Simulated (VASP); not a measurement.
# TaRh3 (Pm-3m) in VASP: relaxation of cell and atoms with r2SCAN

Aim: the relaxation of cell and atoms of TaRh3 with r2SCAN.

Everything below comes from runs of VASP 6.6.1. Logs are shortened: lines on timing, memory, paths and dates and some standing lists are left out, and cuts for length are marked.

### 1 The cell of the first run

Symmetry: Pm-3m, No. 221, cubic system. Conventional cell: a = 3.696 Å, b = 3.696 Å, c = 3.696 Å, α = 90.00°, β = 90.00°, γ = 90.00°. Within 3.4 Å of Ta (site symmetry m-3m) lie 12 Rh at 2.61 Å. Within 3.4 Å of Rh (site symmetry 4/mmm) lie 4 Ta at 2.61 Å and 8 Rh at 2.61 Å.

### 2 Relaxation of cell and atoms, r2SCAN, target pressure 50 GPa, at which the enthalpy is minimised

Input file POSCAR:

```
TaRh3
1.0
    3.6961342721      0.0000000000      0.0000000000
    0.0000000000      3.6961342721      0.0000000000
    0.0000000000      0.0000000000      3.6961342721
Ta Rh
1 3
Direct
    0.0000000000      0.0000000000      0.0000000000
    0.0000000000      0.5000000000      0.5000000000
    0.5000000000      0.0000000000      0.5000000000
    0.5000000000      0.5000000000      0.0000000000
```

Input file INCAR.step1:

```
PREC = Accurate
ENCUT = 600
ISMEAR = 0
SIGMA = 0.1
LREAL = F
LASPH = T
NELM = 80
GGA = PE
ALGO = Normal
EDIFF = 1E-4
LWAVE = T
LCHARG = F
```

Input file INCAR.step2:

```
PREC = Accurate
ENCUT = 600
EDIFF = 1E-6
ISMEAR = 0
SIGMA = 0.1
LREAL = F
LASPH = T
NELM = 80
ALGO = Normal
ISIF = 3
LWAVE = F
LCHARG = F
METAGGA = R2SCAN
LMIXTAU = T
IBRION = 2
NSW = 70
EDIFFG = -0.008
PSTRESS = 500.0
ISTART = 1
```

Input file KPOINTS:

```
regular mesh
0
Gamma
  12 12 12
```

Potentials or basis: VASP PAW PBE potentials, release 64 (Ta_pv, Rh_pv).

Launch:

```sh
cat potpaw_PBE.64/Ta_pv/POTCAR potpaw_PBE.64/Rh_pv/POTCAR > POTCAR
cp INCAR.step1 INCAR
mpirun -np 1 vasp_std > vasp.out
cp INCAR.step2 INCAR
mpirun -np 1 vasp_std > vasp.out
```

OUTCAR:

```text
PREC = Accurate
   ENCUT = 600
   EDIFF = 1E-6
   ISMEAR = 0
   LREAL = F
   LASPH = T
   NELM = 80
   ISIF = 3
   METAGGA = R2SCAN
   IBRION = 2
   NSW = 70
   EDIFFG = -0.008
   PSTRESS = 500.0
   ISTART = 1

 ion  position               nearest neighbor table
   1  0.000  0.000  0.000-   2 2.61   3 2.61   4 2.61   2 2.61   3 2.61   2 2.61   4 2.61   2 2.61
                             3 2.61   4 2.61   3 2.61   4 2.61
   2  0.000  0.500  0.500-   1 2.61   3 2.61   4 2.61   1 2.61   4 2.61   1 2.61   3 2.61   1 2.61
                             3 2.61   4 2.61   4 2.61   3 2.61
   3  0.500  0.000  0.500-   1 2.61   2 2.61   4 2.61   1 2.61   4 2.61   2 2.61   4 2.61   4 2.61
                             1 2.61   2 2.61   1 2.61   2 2.61
   4  0.500  0.500  0.000-   1 2.61   2 2.61   3 2.61   2 2.61   3 2.61   1 2.61   3 2.61   3 2.61
                             1 2.61   2 2.61   2 2.61   1 2.61

  LATTYP: Found a simple cubic cell.
 ALAT       =     3.6961342721

  Lattice vectors:

 A1 = (   3.6961342721,   0.0000000000,   0.0000000000)
 A2 = (   0.0000000000,   3.6961342721,   0.0000000000)
 A3 = (   0.0000000000,   0.0000000000,   3.6961342721)

Analysis of symmetry for initial positions (statically):
=====================================================================
 Subroutine PRICEL returns:
 Original cell was already a primitive cell.

 Routine SETGRP: Setting up the symmetry group for a
 simple cubic supercell.

 Subroutine GETGRP returns: Found 48 space group operations
 (whereof 48 operations were pure point group operations)
 out of a pool of 48 trial point group operations.

The static configuration has the point symmetry O_h .

Analysis of symmetry for dynamics (positions and initial velocities):
=====================================================================
 Subroutine PRICEL returns:
 Original cell was already a primitive cell.

 Routine SETGRP: Setting up the symmetry group for a
 simple cubic supercell.

 Subroutine GETGRP returns: Found 48 space group operations
 (whereof 48 operations were pure point group operations)
 out of a pool of 48 trial point group operations.

The dynamic configuration has the point symmetry O_h .

 Subroutine INISYM returns: Found 48 space group operations
 (whereof 48 operations are pure point group operations),
 and found     1 'primitive' translations

----------------------------------------------------------------------------------------

                                     Primitive cell

  volume of cell :      50.4944

  direct lattice vectors                    reciprocal lattice vectors
     3.696134272  0.000000000  0.000000000     0.270552942  0.000000000  0.000000000
     0.000000000  3.696134272  0.000000000     0.000000000  0.270552942  0.000000000
     0.000000000  0.000000000  3.696134272     0.000000000  0.000000000  0.270552942

  length of vectors
     3.696134272  3.696134272  3.696134272     0.270552942  0.270552942  0.270552942

  position of ions in fractional coordinates (direct lattice)
     0.000000000  0.000000000  0.000000000
     0.000000000  0.500000000  0.500000000
     0.500000000  0.000000000  0.500000000
     0.500000000  0.500000000  0.000000000

  ion indices of the primitive-cell ions
   primitive index   ion index
                 1           1
                 2           2
                 3           3
                 4           4

----------------------------------------------------------------------------------------

 KPOINTS: regular mesh

Automatic generation of k-mesh.
 Grid dimensions read from file:
 generate k-points for:   12   12   12

 Generating k-lattice:

  Cartesian coordinates                     Fractional coordinates (reciprocal lattice)
     0.022546078  0.000000000  0.000000000     0.083333333  0.000000000  0.000000000
     0.000000000  0.022546078  0.000000000     0.000000000  0.083333333  0.000000000
     0.000000000  0.000000000  0.022546078     0.000000000  0.000000000  0.083333333

  Length of vectors
     0.022546078  0.022546078  0.022546078

  Shift w.r.t. Gamma in fractional coordinates (k-lattice)
     0.000000000  0.000000000  0.000000000

 Subroutine IBZKPT returns following result:
 ===========================================

 Found     84 irreducible k-points:

 Following reciprocal coordinates:
            Coordinates               Weight
  0.000000  0.000000  0.000000      1.000000
  0.083333  0.000000  0.000000      6.000000
  0.166667  0.000000  0.000000      6.000000
  0.250000  0.000000  0.000000      6.000000
  0.333333  0.000000  0.000000      6.000000
  0.416667  0.000000  0.000000      6.000000
[... 16 lines left out ...]
  0.333333  0.333333  0.000000     12.000000
  0.416667  0.333333  0.000000     24.000000
 [... further k-points ...]
   k-points           NKPTS =     84   k-points in BZ     NKDIM =     84   number of bands    NBANDS=     33
   number of dos      NEDOS =    301   number of ions     NIONS =      4
   total plane-waves  NPLWV =  27000
   dimension x,y,z NGX =    30 NGY =   30 NGZ =   30
   dimension x,y,z NGXF=    60 NGYF=   60 NGZF=   60
   ions per type =               1   3
   NGX,Y,Z   is equivalent  to a cutoff of  13.49, 13.49, 13.49 a.u.
   NGXF,Y,Z  is equivalent  to a cutoff of  26.99, 26.99, 26.99 a.u.
 SYSTEM =  unknown system
   PREC   = accura    normal or accurate (medium, high low for compatibility)
   ISTART =      1    job   : 0-new  1-cont  2-samecut
   ICHARG =      0    charge: 1-file 2-atom 10-const
   ISPIN  =      1    spin polarized calculation?
   LNONCOLLINEAR =      F non collinear calculations
   LSORBIT =      F    spin-orbit coupling
   LASPH  =      T    aspherical Exc in radial PAW
   ENCUT  =  600.0 eV  44.10 Ry    6.64 a.u.   7.38  7.38  7.38*2*pi/ulx,y,z
   NELM   =     80;   NELMIN=  2; NELMDL=  0     # of ELM steps
   EDIFF  = 0.1E-05   stopping-criterion for ELM
   LREAL  =      F    real-space projection
   EDIFFG = -.8E-02   stopping-criterion for IOM
   NSW    =     70    number of steps for IOM
   IBRION =      2    ionic relax: 0-MD 1-quasi-New 2-CG
   NFREE  =      1    steps in history (QN), initial steepest desc. (CG)
   ISIF   =      3    stress and relaxation
   ISYM   =      2    0-nonsym 1-usesym 2-fastsym
   POTIM  = 0.5000    time-step for ionic-motion
   TEBEG  =    0.0;   TEEND  =   0.0 temperature during run
   PSTRESS=  500.0 pullay stress
   NELECT =      56.0000    total number of electrons
   NUPDOWN=      -1.0000    fix difference up-down
   EMIN   =  10.00;   EMAX   =-10.00  energy-range for DOS
   EFERMI =   0.00;   METHOD = LEGACY
   ISMEAR =     0;   SIGMA  =   0.10  broadening in eV -4-tet -1-fermi 0-gaus
   EFERMI_NEDOS =   21; number of points for ismear=-14 and -15
   IALGO  =     38    algorithm
   IMIX   =      4    mixing-type and parameters
     AMIX     =   0.40;   BMIX     =  1.00
     AMIX_MAG =   1.60;   BMIX_MAG =  1.00
  volume/ion in A,a.u.               =      12.62        85.19
  Fermi-wavevector in a.u.,A,eV,Ry     =   1.694558  3.202250 39.069493  2.871527
  Thomas-Fermi vector in A             =   2.775761
   LORBIT       =      0    0 simple, 1 ext, 2 COOP (PROOUT), +10 PAW based schemes
   METAGGA = R2SCAN    functional components
   LHFCALC =     F    Hartree Fock is set to
   AEXX    =    0.0000 exact exchange contribution
   IVDW    =     0    specifies the selected vdW correction
   LEPSILON=     F    determine dielectric tensor
   LRPA    =     F    only Hartree local field effects (RPA)
 conjugate gradient relaxation of ions
 non-spin polarized calculation
 Gauss-broadening in eV      SIGMA  =   0.10
  energy-cutoff  :      600.00
  volume of cell :       50.49
 maximum number of plane-waves:      1743
 NGX is ok and might be reduce to    30
   NGX = 15   NGY = 15   NGZ = 15

--------------------------------------- Ionic step        1  -------------------------------------------

 number of electron      56.0000006 magnetization

 Free energy of the ion-electron system (eV)
  ---------------------------------------------------
  ext. energy  EPLUGINS =         0.00000000
  ---------------------------------------------------
  free energy    TOTEN  =      -122.45700307 eV

  energy without entropy =     -122.44772093  energy(sigma->0) =     -122.45236200

------------------------ aborting loop because EDIFF is reached ----------------------------------------

  FORCE on cell =-STRESS in cart. coord.  units (eV):
  Direction    XX          YY          ZZ          XY          YZ          ZX
  --------------------------------------------------------------------------------------
  -------------------------------------------------------------------------------------
  Total       17.0883087     17.0883087     17.0883087     -0.0000000     -0.0000000      0.0000000
  in kB      542.2086529    542.2086529    542.2086529     -0.0000000     -0.0000000      0.0000000
  external PRESSURE =      42.2086529 kB  Pullay stress =     500.0000000 kB
[... 65 lines left out ...]
  enthalpy is  TOTEN    =      -106.5823010637 eV   P V=       16.5287435329

--------------------------------------- Ionic step        3  -------------------------------------------

 number of electron      55.9999996 magnetization

 Free energy of the ion-electron system (eV)
  ---------------------------------------------------
  ext. energy  EPLUGINS =         0.00000000
  ---------------------------------------------------
  free energy    TOTEN  =      -122.59464191 eV

  energy without entropy =     -122.58530121  energy(sigma->0) =     -122.58997156

 E-fermi :  12.4089     XC(G=0): -15.8841

 val. band max:       12.4078113816   @ k =   0.4167   0.2500   0.0833
 cond. band min:      12.4147900510   @ k =   0.5000   0.5000   0.4167
 fundamental gap:      0.0069786694
 Fermi energy:        12.4089169982

 k-point     1 :       0.0000    0.0000    0.0000
  band No.  band energies     occupation
      1     -36.2652      2.00000
      2     -36.2652      2.00000
      3     -36.2652      2.00000
      4     -35.8695      2.00000
      5     -35.8695      2.00000
      6     -35.8695      2.00000
[... 853 lines left out ...]
     32      14.8315      0.00000
     33      15.0363      0.00000

 [... further k-points ...]

------------------------ aborting loop because EDIFF is reached ----------------------------------------

  FORCE on cell =-STRESS in cart. coord.  units (eV):
  Direction    XX          YY          ZZ          XY          YZ          ZX
  --------------------------------------------------------------------------------------
  -------------------------------------------------------------------------------------
  Total       15.8646429     15.8646429     15.8646429      0.0000000      0.0000000     -0.0000000
  in kB      499.1928106    499.1928106    499.1928106      0.0000000      0.0000000     -0.0000000
  external PRESSURE =      -0.8071894 kB  Pullay stress =     500.0000000 kB
[... 19 lines left out ...]
  FREE ENERGIE OF THE ION-ELECTRON SYSTEM (eV)
  ---------------------------------------------------
  free  energy   TOTEN  =      -122.5946419091 eV

  energy  without entropy=     -122.5853012094  energy(sigma->0) =     -122.58997156

  enthalpy is  TOTEN    =      -106.7043460748 eV   P V=       15.8902958343

 reached required accuracy - stopping structural energy minimisation
```

It took 40 min on 1 thread of Oxide Virtual Turin-like, shared host; peak memory 0.26 GiB.

Results:

```yaml
Free_energy: -122.5946 eV
Relaxed_volume: 12.73 Å³/atom
Relaxed_cell: a = 3.706 Å, b = 3.706 Å, c = 3.706 Å, α = 90.00°, β = 90.00°, γ = 90.00°
Space_group_after_relaxing_to_0.1_Å: Pm-3m (No. 221)
Energy_change_on_relaxing_the_run_minimises_the_enthalpy: -34.4 meV/atom
Ionic_steps: 3
Pressure_after_relaxing: 49.9 GPa
Band_gap_on_the_k_mesh: zero (bands 28 and 29 overlap by 2.52 eV)
```

Step by step:
```csv
step,energy change (eV),largest force (eV/Å),pressure (GPa),volume (Å³)
1,0.0000,0.0000,54.22,50.49
2,-0.6540,0.0000,31.61,52.96
3,-0.1376,0.0000,49.92,50.92
```

Final structure:
```
CELL_PARAMETERS angstrom
3.70644 0.00000 0.00000
0.00000 3.70644 0.00000
0.00000 0.00000 3.70644
ATOMIC_POSITIONS crystal
Ta 0.00000 0.00000 0.00000
Rh 0.00000 0.50000 0.50000
Rh 0.50000 0.00000 0.50000
Rh 0.50000 0.50000 0.00000
```

Levels at points of the mesh, in eV from the Fermi level:
| k point | band 26 | band 27 | band 28 | band 29 | band 30 | band 31 |
| --- | --- | --- | --- | --- | --- | --- |
| (0.00, 0.00, 0.00) | 1.27 | 1.27 | 1.27 | 3.83 | 3.83 | 3.90 |
| (0.50, 0.00, 0.00) | -1.80 | -1.69 | -0.36 | 0.80 | 0.80 | 1.28 |
| (0.50, 0.50, 0.00) | -2.31 | -2.31 | -1.60 | -1.25 | 1.57 | 1.57 |
| (0.50, 0.50, 0.50) | 0.70 | 0.70 | 0.76 | 1.03 | 1.03 | 1.03 |

Caveat: the cell is relaxed towards a set pressure, so the run minimises the enthalpy, not the energy; the PAW data sets were made with another functional, which shifts forces and pressure a little; spin-orbit coupling is left out, which moves the levels of the heavy elements. Zero-point motion and thermal expansion aren't in these numbers.
